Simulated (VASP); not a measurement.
# ZrZn (Pm-3m) in VASP: notebook, part 2 of 2

VASP 6.6.1. Earlier steps stand in the parts before.

### Step 4. Single point, r2SCAN

This run uses another cell than the first one, of 18.90 Å³/atom, 1.030 times its volume.

POSCAR

```
ZrZn
1.0
    3.3562975663      0.0000000000      0.0000000000
    0.0000000000      3.3562975663      0.0000000000
    0.0000000000      0.0000000000      3.3562975663
Zr Zn
1 1
Direct
    0.5000000000      0.5000000000      0.5000000000
    0.0000000000      0.0000000000      0.0000000000
```

INCAR.step1

```
SYSTEM = ZrZn
PREC = Accurate
ENCUT = 520
ISMEAR = 0
SIGMA = 0.1
LREAL = .FALSE.
LASPH = .TRUE.
NELM = 80
NBANDS = 19
GGA = PE
ALGO = Normal
EDIFF = 1E-4
LWAVE = .TRUE.
LCHARG = .FALSE.
```

INCAR.step2

```
SYSTEM = ZrZn
PREC = Accurate
ENCUT = 520
EDIFF = 1E-7
ISMEAR = 0
SIGMA = 0.1
LREAL = .FALSE.
LASPH = .TRUE.
NELM = 80
ALGO = Normal
ISIF = 2
LWAVE = .FALSE.
LCHARG = .FALSE.
METAGGA = R2SCAN
LMIXTAU = .TRUE.
NBANDS = 19
ISTART = 1
```

KPOINTS

```
Automatic mesh
0
G
  12 12 12
  0 0 0
```

Potentials or basis: VASP PAW PBE potentials, release 64 (Zr_sv, Zn).

Started as:

```console
$ cat potpaw_PBE.64/Zr_sv/POTCAR potpaw_PBE.64/Zn/POTCAR > POTCAR
$ cp INCAR.step1 INCAR
$ mpirun -np 1 vasp_std > vasp.out
$ cp INCAR.step2 INCAR
$ mpirun -np 1 vasp_std > vasp.out
```

OUTCAR:

```text
SYSTEM = ZrZn
   PREC = Accurate
   ENCUT = 520
   EDIFF = 1E-7
   ISMEAR = 0
   LREAL = .FALSE.
   LASPH = .TRUE.
   NELM = 80
   ISIF = 2
   METAGGA = R2SCAN
   ISTART = 1

 ion  position               nearest neighbor table
   1  0.500  0.500  0.500-   2 2.91   2 2.91   2 2.91   2 2.91   2 2.91   2 2.91   2 2.91   2 2.91

   2  0.000  0.000  0.000-   1 2.91   1 2.91   1 2.91   1 2.91   1 2.91   1 2.91   1 2.91   1 2.91

  LATTYP: Found a simple cubic cell.
 ALAT       =     3.3562975663

  Lattice vectors:

 A1 = (   3.3562975663,   0.0000000000,   0.0000000000)
 A2 = (   0.0000000000,   3.3562975663,   0.0000000000)
 A3 = (   0.0000000000,   0.0000000000,   3.3562975663)

Analysis of symmetry for initial positions (statically):
=====================================================================
 Subroutine PRICEL returns:
 Original cell was already a primitive cell.

 Routine SETGRP: Setting up the symmetry group for a
 simple cubic supercell.

 Subroutine GETGRP returns: Found 48 space group operations
 (whereof 48 operations were pure point group operations)
 out of a pool of 48 trial point group operations.

The static configuration has the point symmetry O_h .

Analysis of symmetry for dynamics (positions and initial velocities):
=====================================================================
 Subroutine PRICEL returns:
 Original cell was already a primitive cell.

 Routine SETGRP: Setting up the symmetry group for a
 simple cubic supercell.

 Subroutine GETGRP returns: Found 48 space group operations
 (whereof 48 operations were pure point group operations)
 out of a pool of 48 trial point group operations.

The dynamic configuration has the point symmetry O_h .

 Subroutine INISYM returns: Found 48 space group operations
 (whereof 48 operations are pure point group operations),
 and found     1 'primitive' translations

----------------------------------------------------------------------------------------

[... 112 lines left out ...]
     AMIX_MAG =   1.60;   BMIX_MAG =  1.00
  volume/ion in A,a.u.               =      18.90       127.57
  Fermi-wavevector in a.u.,A,eV,Ry     =   1.406970  2.658787 26.933605  1.979564
  Thomas-Fermi vector in A             =   2.529276
   LORBIT       =      0    0 simple, 1 ext, 2 COOP (PROOUT), +10 PAW based schemes
   METAGGA = R2SCAN    functional components
   LHFCALC =     F    Hartree Fock is set to
   AEXX    =    0.0000 exact exchange contribution
   IVDW    =     0    specifies the selected vdW correction
   LEPSILON=     F    determine dielectric tensor
   LRPA    =     F    only Hartree local field effects (RPA)
 non-spin polarized calculation
 Gauss-broadening in eV      SIGMA  =   0.10
  energy-cutoff  :      520.00
  volume of cell :       37.81
 maximum number of plane-waves:      1064
 NGX is ok and might be reduce to    28
   NGX = 13   NGY = 13   NGZ = 13

 number of electron      23.9999987 magnetization

 Free energy of the ion-electron system (eV)
  ---------------------------------------------------
  ext. energy  EPLUGINS =         0.00000000
  ---------------------------------------------------
  free energy    TOTEN  =       -32.29801531 eV

  energy without entropy =      -32.29715473  energy(sigma->0) =      -32.29758502

 E-fermi :   6.6101     XC(G=0): -12.3567

 val. band max:        6.4651948529   @ k =   0.5000   0.2500   0.0833
 cond. band min:       6.6830154805   @ k =   0.5000   0.2500   0.0000
 fundamental gap:      0.2178206276
 Fermi energy:         6.6101141705

 k-point     1 :       0.0000    0.0000    0.0000
  band No.  band energies     occupation
      1     -44.0996      2.00000
      2     -21.2569      2.00000
      3     -21.2569      2.00000
      4     -21.2569      2.00000
      5      -1.6423      2.00000
      6      -0.9787      2.00000
[... 505 lines left out ...]
      6      -0.8728      2.00000
[... 11 lines left out ...]
     18      15.3236      0.00000
     19      16.5401      0.00000

 [... further k-points ...]

------------------------ aborting loop because EDIFF is reached ----------------------------------------

  FORCE on cell =-STRESS in cart. coord.  units (eV):
  Direction    XX          YY          ZZ          XY          YZ          ZX
  --------------------------------------------------------------------------------------
  -------------------------------------------------------------------------------------
  Total       -0.7377101     -0.7377101     -0.7377101     -0.0000000      0.0000000     -0.0000000
  in kB      -31.2618681    -31.2618681    -31.2618681     -0.0000000      0.0000000     -0.0000000
  external PRESSURE =     -31.2618681 kB  Pullay stress =       0.0000000 kB

 VOLUME and BASIS-vectors are now :
 -----------------------------------------------------------------------------
  energy-cutoff  :      520.00
  volume of cell :       37.81
      direct lattice vectors                 reciprocal lattice vectors
     3.356297566  0.000000000  0.000000000     0.297947360  0.000000000  0.000000000
     0.000000000  3.356297566  0.000000000     0.000000000  0.297947360  0.000000000
     0.000000000  0.000000000  3.356297566     0.000000000  0.000000000  0.297947360

 POSITION                                       TOTAL-FORCE (eV/Angst)
 -----------------------------------------------------------------------------------
      1.67815      1.67815      1.67815         0.000000      0.000000      0.000000
      0.00000      0.00000      0.00000         0.000000      0.000000      0.000000
 -----------------------------------------------------------------------------------
    total drift:                               -0.000000      0.000000      0.000000

  FREE ENERGIE OF THE ION-ELECTRON SYSTEM (eV)
  ---------------------------------------------------
  free  energy   TOTEN  =       -32.2980153067 eV

  energy  without entropy=      -32.2971547309  energy(sigma->0) =      -32.29758502
```

OSZICAR.step1:

```text
N       E                     dE             d eps       ncg     rms          rms(c)
DAV:   1     0.183798204039E+03    0.18380E+03   -0.12855E+04  3232   0.161E+03
DAV:   2     0.260770280095E+01   -0.18119E+03   -0.17594E+03  3320   0.363E+02
DAV:   3    -0.102103460747E+02   -0.12818E+02   -0.12692E+02  4897   0.907E+01
DAV:   4    -0.108179076796E+02   -0.60756E+00   -0.60229E+00  4250   0.126E+01
DAV:   5    -0.108270901039E+02   -0.91824E-02   -0.91813E-02  4039   0.167E+00    0.104E+01
DAV:   6    -0.102600910371E+02    0.56700E+00   -0.13559E+00  3965   0.160E+01    0.422E+00
DAV:   7    -0.102020824028E+02    0.58009E-01   -0.30048E-01  4085   0.439E+00    0.101E+00
DAV:   8    -0.101983974204E+02    0.36850E-02   -0.26355E-02  3900   0.215E+00    0.686E-01
DAV:   9    -0.101978187919E+02    0.57863E-03   -0.66819E-03  3631   0.881E-01    0.660E-02
DAV:  10    -0.101977393455E+02    0.79446E-04   -0.38480E-04  3752   0.164E-01
   1 F= -.10197739E+02 E0= -.10197115E+02  d E =-.124893E-02
```

Run time: 88 s. Hardware: 1 thread of Intel Xeon 6975P-C (Granite Rapids), shared host; peak memory 0.21 GiB.

Results:

| Property | Result |
| --- | --- |
| Free energy | -32.2980 eV |
| Pressure | -3.1 GPa |
| Band gap on the k mesh | none (metal or under the smearing width) |

Caveat: the PAW data sets were made with another functional, which shifts forces and pressure a little.

### Step 5. Single point, r2SCAN

This run uses another cell than the first one, of 19.45 Å³/atom, 1.060 times its volume.

POSCAR

```
ZrZn
1.0
    3.3885716381      0.0000000000      0.0000000000
    0.0000000000      3.3885716381      0.0000000000
    0.0000000000      0.0000000000      3.3885716381
Zr Zn
1 1
Direct
    0.5000000000      0.5000000000      0.5000000000
    0.0000000000      0.0000000000      0.0000000000
```

INCAR.step1

```
PREC     = Accurate       # precision mode
ENCUT    = 520            # plane-wave cutoff, eV
ISMEAR   = 0              # smearing method
SIGMA    = 0.1            # smearing width, eV
LREAL    = False          # projectors in reciprocal space
LASPH    = True           # aspherical terms in the spheres
NELM     = 60             # most SCF steps
NBANDS   = 19             # bands
GGA      = PE             # functional
ALGO     = Normal         # electronic algorithm
EDIFF    = 1E-4           # SCF threshold, eV
LWAVE    = True           # write WAVECAR
LCHARG   = False          # write CHGCAR
```

INCAR.step2

```
PREC     = Accurate       # precision mode
ENCUT    = 520            # plane-wave cutoff, eV
EDIFF    = 1E-6           # SCF threshold, eV
ISMEAR   = 0              # smearing method
SIGMA    = 0.1            # smearing width, eV
LREAL    = False          # projectors in reciprocal space
LASPH    = True           # aspherical terms in the spheres
NELM     = 60             # most SCF steps
ALGO     = Normal         # electronic algorithm
ISIF     = 2              # what is computed and relaxed
LWAVE    = False          # write WAVECAR
LCHARG   = True           # write CHGCAR
METAGGA  = R2SCAN         # meta-GGA
LMIXTAU  = True         
LELF     = True           # ELF
LVHAR    = True         
NBANDS   = 19             # bands
ISTART   = 1
```

KPOINTS

```
Automatic mesh
0
Gamma
  12 12 12
```

Started as:

```console
$ cat potpaw_PBE.64/Zr_sv/POTCAR potpaw_PBE.64/Zn/POTCAR > POTCAR
$ cp INCAR.step1 INCAR
$ mpirun -np 1 vasp_std > vasp.out
$ cp INCAR.step2 INCAR
$ mpirun -np 1 vasp_std > vasp.out
```

Run time: 96 s. Hardware: 1 thread of Intel Xeon 6975P-C (Granite Rapids), shared host; peak memory 0.21 GiB.

It converged, with:

| Item | Value |
| --- | --- |
| Free energy | -32.2666 eV |
| Pressure | -5.9 GPa |
| Band gap on the k mesh | none (metal or under the smearing width) |

Levels at points of the mesh, in eV from the Fermi level:
```
           k point  band 10  band 11  band 12  band 13  band 14  band 15
(0.00, 0.00, 0.00)    -7.17    -0.92    -0.92     3.55     3.55     3.55
(0.50, 0.00, 0.00)    -4.51    -4.21    -0.58     0.86     0.86     3.63
(0.50, 0.50, 0.00)    -4.39    -0.49    -0.49    -0.46     2.16     2.16
(0.50, 0.50, 0.50)    -2.65    -2.65    -2.65     0.42     4.82     4.82
```

Caveat: the PAW data sets were made with another functional, which shifts forces and pressure a little.

### Step 6. Overview

| cell | gap on the mesh (eV) | pressure (GPa) |
| --- | --- | --- |
| Pm-3m, 18.35 Å³/atom | none | 0.1 |
| Pm-3m, 18.9 Å³/atom | none | -3.1 |
| Pm-3m, 19.45 Å³/atom | none | -5.9 |

Alike in all rows: task single point; level r2SCAN; potentials or basis VASP PAW PBE potentials, release 64 (Zr_sv, Zn); no spin polarisation; k mesh 12 × 12 × 12; cutoff (eV) 520; smearing gaussian 0.1 eV.

Every run on the cell as given and a fine mesh finds a metal.

Caveats: the PAW data sets were made with another functional, which shifts forces and pressure a little.

Absolute energies hang on the potentials; compare differences alone.
